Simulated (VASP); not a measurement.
# Zr8SeO14 (a cell with a defect) in VASP: single point with PBE

Aim: the single point of Zr8SeO14 (a cell with a defect) with PBE.

Everything below comes from runs of VASP 6.6.1. Logs are shortened: lines on timing, memory, paths and dates and some standing lists are left out, and cuts for length are marked.

### Step 1. The cell of the first run

The cell holds a defect, 23 atoms: a = 7.242 Å, b = 7.242 Å, c = 7.357 Å, α = 119.48°, β = 119.48°, γ = 90.00°.

### Step 2. Single point, PBE

Input file INCAR:

```
SYSTEM = Zr8SeO14
PREC = Accurate ; ENCUT = 520
EDIFF = 1E-6 ; ISMEAR = 0
SIGMA = 0.02 ; LREAL = .False.
LASPH = .True. ; NELM = 120
ALGO = Normal ; ISIF = 2
LWAVE = .False. ; LCHARG = .False.
GGA = PE ; NBANDS = 110
GGA_COMPAT = .False.
```

Input file KPOINTS:

```
regular mesh
0
Gamma
  2 2 2
  0 0 0
```

Input file POSCAR:

```
Zr8SeO14
1.0
    0.0000000000     -7.2420010012      0.0000000000
    7.2420010012      0.0000000000      0.0000000000
   -3.6210005006      3.6210005006      5.2824378385
Zr Se O
8 1 14
Direct
    0.0029944781     -0.0046220632      0.0058064100
    0.4884032897      0.0012325479     -0.0054026192
    0.0102625681      0.4859942063      0.0001495522
    0.4756300076      0.5061594152     -0.0786078346
    0.5243700344      0.4938406269      0.5786078499
    0.9897374739      0.5140056977      0.4998504631
    0.5115966142     -0.0012326438      0.5054026345
    0.9970054258      0.0046221054      0.4941936053
    0.4999999993      0.5000001374      0.2500001023
    0.9142958461      0.6580859948      0.2898752521
    0.4173416126      0.1512611468      0.3031878555
    0.8534658210      0.1574377482      0.2885325008
    0.6537691756      0.9079173040      0.7970261324
    0.1327504903      0.9003674789      0.7993120088
    0.6671965103      0.3488219340      0.7949341059
    0.1374449980      0.3999497946      0.7656949544
    0.3328034781      0.6511780544      0.7050659400
    0.8625548957      0.6000500991      0.7343049021
    0.3462308562      0.0920825897      0.7029737242
    0.8672496361      0.0996325094      0.7006880371
    0.0857041959      0.3419140473      0.2101247632
    0.5826584294      0.8487388952      0.1968121598
    0.1465342211      0.8425622939      0.2114675145
```

Potentials or basis: VASP PAW PBE potentials, release 64 (Zr_sv, Se, O).

Command:

```
$ cat potpaw_PBE.64/Zr_sv/POTCAR potpaw_PBE.64/Se/POTCAR potpaw_PBE.64/O/POTCAR > POTCAR
$ mpirun -np 1 vasp_std > vasp.out
```

OUTCAR:

```text
SYSTEM = Zr8SeO14
   PREC = Accurate
   ENCUT = 520
   EDIFF = 1E-6
   ISMEAR = 0
   LREAL = .False.
   LASPH = .True.
   NELM = 120
   ISIF = 2
   GGA = PE

 ion  position               nearest neighbor table
   1  0.003  0.995  0.006-  14 2.01  21 2.08  13 2.09  23 2.17  18 2.36  20 2.46  11 2.48  12 2.59
                             2 3.56   3 3.57   8 3.58   6 3.59   5 3.62   7 3.66   3 3.67   2 3.69
   2  0.488  0.001  0.995-  22 2.13  17 2.13  14 2.13  13 2.18  12 2.22  19 2.30  11 2.31   9 3.12
                             4 3.35   5 3.56   1 3.56   6 3.63   8 3.66   7 3.68   7 3.69   1 3.69
   3  0.010  0.486  0.000-  15 2.07  21 2.13  23 2.14  16 2.17  18 2.28  10 2.33  20 2.33   9 3.06
                             5 3.38   1 3.57   8 3.59   7 3.63   4 3.64   6 3.66   1 3.67   4 3.70
   4  0.476  0.506  0.921-  16 2.07  15 2.08  22 2.09  17 2.18   9 2.36  19 2.50   5 2.67  10 2.69
                             2 3.35   6 3.38   7 3.56   8 3.62   3 3.64   3 3.70   8 3.80   7 3.88
   5  0.524  0.494  0.579-  18 2.07  17 2.08  11 2.09  15 2.18   9 2.36  13 2.50   4 2.67  21 2.69
                             7 3.35   3 3.38   2 3.56   1 3.62   6 3.64   6 3.70   1 3.80   2 3.88
   6  0.990  0.514  0.500-  17 2.07  10 2.13  12 2.14  18 2.17  16 2.28  21 2.33  14 2.33   9 3.06
                             4 3.38   8 3.57   1 3.59   2 3.63   5 3.64   3 3.66   8 3.67   5 3.70
   7  0.512  0.999  0.505-  11 2.13  15 2.13  20 2.13  19 2.18  23 2.22  13 2.30  22 2.31   9 3.12
                             5 3.35   4 3.56   8 3.56   3 3.63   1 3.66   2 3.68   2 3.69   8 3.69
   8  0.997  0.005  0.494-  20 2.01  10 2.08  19 2.09  12 2.17  16 2.36  14 2.46  22 2.48  23 2.59
                             7 3.56   6 3.57   1 3.58   3 3.59   4 3.62   2 3.66   6 3.67   7 3.69
   9  0.500  0.500  0.250-   5 2.36   4 2.36   3 3.06   6 3.06   7 3.12   2 3.12
  10  0.914  0.658  0.290-   8 2.08   6 2.13   3 2.33   4 2.69
  11  0.417  0.151  0.303-   5 2.09   7 2.13   2 2.31   1 2.48
  12  0.853  0.157  0.289-   6 2.14   8 2.17   2 2.22   1 2.59
  13  0.654  0.908  0.797-   1 2.09   2 2.18   7 2.30   5 2.50
  14  0.133  0.900  0.799-   1 2.01   2 2.13   6 2.33   8 2.46
  15  0.667  0.349  0.795-   3 2.07   4 2.08   7 2.13   5 2.18
  16  0.137  0.400  0.766-   4 2.07   3 2.17   6 2.28   8 2.36
  17  0.333  0.651  0.705-   6 2.07   5 2.08   2 2.13   4 2.18
  18  0.863  0.600  0.734-   5 2.07   6 2.17   3 2.28   1 2.36
  19  0.346  0.092  0.703-   8 2.09   7 2.18   2 2.30   4 2.50
  20  0.867  0.100  0.701-   8 2.01   7 2.13   3 2.33   1 2.46
  21  0.086  0.342  0.210-   1 2.08   3 2.13   6 2.33   5 2.69
  22  0.583  0.849  0.197-   4 2.09   2 2.13   7 2.31   8 2.48
  23  0.147  0.843  0.211-   3 2.14   1 2.17   7 2.22   8 2.59

  LATTYP: Found a body centered tetragonal cell.
 ALAT       =     7.2420010012
 C/A-ratio  =     1.4588337775

  Lattice vectors:

 A1 = (  -3.6210005006,  -3.6210005006,  -5.2824378385)
 A2 = (   3.6210005006,   3.6210005006,  -5.2824378385)
 A3 = (   3.6210005006,  -3.6210005006,   5.2824378385)

Analysis of symmetry for initial positions (statically):
=====================================================================
 Subroutine PRICEL returns:
 Original cell was already a primitive cell.

 Routine SETGRP: Setting up the symmetry group for a
 body centered tetragonal supercell.

 Subroutine GETGRP returns: Found  2 space group operations
 (whereof  1 operations were pure point group operations)
 out of a pool of 16 trial point group operations.

The static configuration has the point symmetry C_1 .
 The point group associated with its full space group is S_2 .

Analysis of symmetry for dynamics (positions and initial velocities):
=====================================================================
 Subroutine PRICEL returns:
 Original cell was already a primitive cell.

 Routine SETGRP: Setting up the symmetry group for a
 body centered tetragonal supercell.

 Subroutine GETGRP returns: Found  2 space group operations
 (whereof  1 operations were pure point group operations)
 out of a pool of 16 trial point group operations.

The dynamic configuration has the point symmetry C_1 .
 The point group associated with its full space group is S_2 .

 Subroutine INISYM returns: Found  2 space group operations
 (whereof  1 operations are pure point group operations),
 and found     1 'primitive' translations

----------------------------------------------------------------------------------------

                                     Primitive cell

  volume of cell :     277.0458

  direct lattice vectors                    reciprocal lattice vectors
     0.000000000 -7.242001001  0.000000000     0.000000000 -0.138083383  0.094653267
     7.242001001  0.000000000  0.000000000     0.138083383  0.000000000  0.094653267
    -3.621000501  3.621000501  5.282437838     0.000000000  0.000000000  0.189306534

  length of vectors
     7.242001001  7.242001001  7.357135228     0.167410459  0.167410459  0.189306534

  position of ions in fractional coordinates (direct lattice)
     0.002994478  0.995377937  0.005806410
     0.488403290  0.001232548  0.994597381
     0.010262568  0.485994206  0.000149552
     0.475630008  0.506159415  0.921392165
     0.524370034  0.493840627  0.578607850
     0.989737474  0.514005698  0.499850463
[... 15 lines left out ...]
     0.582658429  0.848738895  0.196812160
     0.146534221  0.842562294  0.211467515

  ion indices of the primitive-cell ions
   primitive index   ion index
                 1           1
                 2           2
                 3           3
                 4           4
                 5           5
                 6           6
[... 15 lines left out ...]
                22          22
                23          23

----------------------------------------------------------------------------------------

 KPOINTS: regular mesh

Automatic generation of k-mesh.
 Grid dimensions read from file:
 generate k-points for:    2    2    2

 Generating k-lattice:

  Cartesian coordinates                     Fractional coordinates (reciprocal lattice)
     0.000000000 -0.069041692  0.047326634     0.500000000  0.000000000  0.000000000
     0.069041692  0.000000000  0.047326634     0.000000000  0.500000000  0.000000000
     0.000000000  0.000000000  0.094653267     0.000000000  0.000000000  0.500000000

  Length of vectors
     0.083705229  0.083705229  0.094653267

  Shift w.r.t. Gamma in fractional coordinates (k-lattice)
     0.000000000  0.000000000  0.000000000

 Subroutine IBZKPT returns following result:
 ===========================================

 Found      8 irreducible k-points:

 Following reciprocal coordinates:
            Coordinates               Weight
  0.000000  0.000000  0.000000      1.000000
  0.500000  0.000000  0.000000      1.000000
  0.000000  0.500000  0.500000      1.000000
  0.500000  0.000000  0.500000      1.000000
  0.000000  0.500000  0.000000      1.000000
  0.500000  0.500000  0.000000      1.000000
  0.500000  0.500000  0.500000      1.000000
  0.000000  0.000000  0.500000      1.000000
   k-points           NKPTS =      8   k-points in BZ     NKDIM =      8   number of bands    NBANDS=    110
   number of dos      NEDOS =    301   number of ions     NIONS =     23
   total plane-waves  NPLWV = 163296
   dimension x,y,z NGX =    54 NGY =   54 NGZ =   56
   dimension x,y,z NGXF=   108 NGYF=  108 NGZF=  112
   ions per type =               8   1  14
   NGX,Y,Z   is equivalent  to a cutoff of  12.40, 12.40, 12.65 a.u.
   NGXF,Y,Z  is equivalent  to a cutoff of  24.79, 24.79, 25.31 a.u.
 SYSTEM =  Zr8SeO14
   PREC   = accura    normal or accurate (medium, high low for compatibility)
   ISTART =      0    job   : 0-new  1-cont  2-samecut
   ICHARG =      2    charge: 1-file 2-atom 10-const
   ISPIN  =      1    spin polarized calculation?
   LNONCOLLINEAR =      F non collinear calculations
   LSORBIT =      F    spin-orbit coupling
   LASPH  =      T    aspherical Exc in radial PAW
   ENCUT  =  520.0 eV  38.22 Ry    6.18 a.u.  13.47 13.47 13.68*2*pi/ulx,y,z
   NELM   =    120;   NELMIN=  2; NELMDL= -5     # of ELM steps
   EDIFF  = 0.1E-05   stopping-criterion for ELM
   LREAL  =      F    real-space projection
   EDIFFG = 0.1E-04   stopping-criterion for IOM
   NSW    =      0    number of steps for IOM
   IBRION =     -1    ionic relax: 0-MD 1-quasi-New 2-CG
   NFREE  =      0    steps in history (QN), initial steepest desc. (CG)
   ISIF   =      2    stress and relaxation
   ISYM   =      2    0-nonsym 1-usesym 2-fastsym
   POTIM  = 0.5000    time-step for ionic-motion
   TEBEG  =    0.0;   TEEND  =   0.0 temperature during run
   PSTRESS=    0.0 pullay stress
   NELECT =     186.0000    total number of electrons
   NUPDOWN=      -1.0000    fix difference up-down
   EMIN   =  10.00;   EMAX   =-10.00  energy-range for DOS
   EFERMI =   0.00;   METHOD = LEGACY
   ISMEAR =     0;   SIGMA  =   0.02  broadening in eV -4-tet -1-fermi 0-gaus
   EFERMI_NEDOS =   21; number of points for ismear=-14 and -15
   IALGO  =     38    algorithm
   IMIX   =      4    mixing-type and parameters
     AMIX     =   0.40;   BMIX     =  1.00
     AMIX_MAG =   1.60;   BMIX_MAG =  1.00
  volume/ion in A,a.u.               =      12.05        81.29
  Fermi-wavevector in a.u.,A,eV,Ry     =   1.433492  2.708907 27.958605  2.054900
  Thomas-Fermi vector in A             =   2.553004
   LORBIT       =      0    0 simple, 1 ext, 2 COOP (PROOUT), +10 PAW based schemes
   GGA     = PE    functional components
   LHFCALC =     F    Hartree Fock is set to
   AEXX    =    0.0000 exact exchange contribution
   IVDW    =     0    specifies the selected vdW correction
   LEPSILON=     F    determine dielectric tensor
   LRPA    =     F    only Hartree local field effects (RPA)
 non-spin polarized calculation
 Gauss-broadening in eV      SIGMA  =   0.02
  energy-cutoff  :      520.00
  volume of cell :      277.05
 maximum number of plane-waves:      7479
 NGX is ok and might be reduce to    54
   NGX = 27   NGY = 27   NGZ = 27

 number of electron     185.9999999 magnetization

 Free energy of the ion-electron system (eV)
  ---------------------------------------------------
  ext. energy  EPLUGINS =         0.00000000
  ---------------------------------------------------
  free energy    TOTEN  =      -209.23572464 eV

  energy without entropy =     -209.23295591  energy(sigma->0) =     -209.23434027

 E-fermi :   9.4891     XC(G=0): -11.5445

 val. band max:        9.4834014205   @ k =   0.5000   0.0000   0.5000
 cond. band min:       9.4942599267   @ k =   0.5000   0.5000   0.0000
 fundamental gap:      0.0108585062
 Fermi energy:         9.4891434732

 k-point     1 :       0.0000    0.0000    0.0000
  band No.  band energies     occupation
      1     -41.3542      2.00000
      2     -41.3414      2.00000
      3     -41.2850      2.00000
      4     -41.2722      2.00000
      5     -41.1663      2.00000
      6     -41.1576      2.00000
[... 97 lines left out ...]
    104      11.1875      0.00000
    105      11.3231      0.00000

 k-point     2 :       0.5000    0.0000    0.0000
  band No.  band energies     occupation
      1     -41.3532      2.00000
      2     -41.3410      2.00000
      3     -41.2845      2.00000
      4     -41.2728      2.00000
      5     -41.1677      2.00000
      6     -41.1576      2.00000
[... 640 lines left out ...]
 k-point     8 :       0.0000    0.0000    0.5000
  band No.  band energies     occupation
      1     -41.3471      2.00000
      2     -41.3468      2.00000
      3     -41.2791      2.00000
      4     -41.2790      2.00000
      5     -41.1635      2.00000
      6     -41.1612      2.00000
[... 97 lines left out ...]
    104      11.3974      0.00000
    105      11.4088      0.00000
 [bands above 105 left out]

------------------------ aborting loop because EDIFF is reached ----------------------------------------

  FORCE on cell =-STRESS in cart. coord.  units (eV):
  Direction    XX          YY          ZZ          XY          YZ          ZX
  --------------------------------------------------------------------------------------
  -------------------------------------------------------------------------------------
  Total       11.5258840     18.2642418     12.9873789     -5.3162815      5.2622486     -5.6638459
  in kB       66.6550828    105.6235291     75.1070212    -30.7444689     30.4319927    -32.7544607
  external PRESSURE =      82.4618777 kB  Pullay stress =       0.0000000 kB

 VOLUME and BASIS-vectors are now :
 -----------------------------------------------------------------------------
  energy-cutoff  :      520.00
  volume of cell :      277.05
      direct lattice vectors                 reciprocal lattice vectors
     0.000000000 -7.242001001  0.000000000     0.000000000 -0.138083383  0.094653267
     7.242001001  0.000000000  0.000000000     0.138083383  0.000000000  0.094653267
    -3.621000501  3.621000501  5.282437838     0.000000000  0.000000000  0.189306534

 POSITION                                       TOTAL-FORCE (eV/Angst)
 -----------------------------------------------------------------------------------
      7.18750     -0.00066      0.03067        -0.011169      0.017710      0.020959
     -3.59251      0.06442      5.25390         0.030514     -0.001615      0.004569
      3.51903     -0.07378      0.00079        -0.002873     -0.015440      0.013474
      0.32925     -0.10815      4.86720        -0.020220     -0.013752      0.007362
      1.48126     -1.70235      3.05646         0.020220      0.013752     -0.007362
      1.91247     -5.35772      2.64043         0.002873      0.015440     -0.013474
[... 15 lines left out ...]
      5.43391     -3.50696      1.03965        -0.002407     -0.000291      0.018758
      5.33611     -0.29548      1.11706         0.002147      0.004959      0.007052
 -----------------------------------------------------------------------------------
    total drift:                                0.020284      0.011233      0.016307

  FREE ENERGIE OF THE ION-ELECTRON SYSTEM (eV)
  ---------------------------------------------------
  free  energy   TOTEN  =      -209.2357246384 eV

  energy  without entropy=     -209.2329559055  energy(sigma->0) =     -209.23434027
```

Wall time 7.6 min (1 thread of Intel Xeon Platinum 8488C (Sapphire Rapids), shared host); peak memory 0.5 GiB.

What came out:

```
Free energy            : -209.2357 eV
Pressure               : 8.2 GPa
Largest force          : 0.032 eV/Å
Band gap on the k mesh : 0.01 eV
```

Forces on the atoms (eV/Å):
```
Zr  -0.011  0.018  0.021
Zr   0.031 -0.002  0.005
Zr  -0.003 -0.015  0.013
Zr  -0.020 -0.014  0.007
Zr   0.020  0.014 -0.007
Zr   0.003  0.015 -0.013
Zr  -0.031  0.002 -0.005
Zr   0.011 -0.018 -0.021
Se   0.000  0.000  0.000
O   -0.004  0.002 -0.021
O    0.002  0.000 -0.019
O   -0.002 -0.005 -0.007
O   -0.005  0.007 -0.012
O    0.005 -0.019 -0.025
O   -0.015 -0.008 -0.005
O   -0.006  0.010 -0.006
O    0.015  0.008  0.005
O    0.006 -0.010  0.006
O    0.005 -0.007  0.012
O   -0.005  0.019  0.025
O    0.004 -0.002  0.021
O   -0.002  0.000  0.019
O    0.002  0.005  0.007
```

Stress tensor (GPa, compression positive):
```
 6.67 -3.07 -3.28
-3.07 10.56  3.04
-3.28  3.04  7.51
```

Caveat: the k points lie up to 0.53 Å⁻¹ apart; semilocal functionals underestimate gaps, and a narrow one can read as zero.
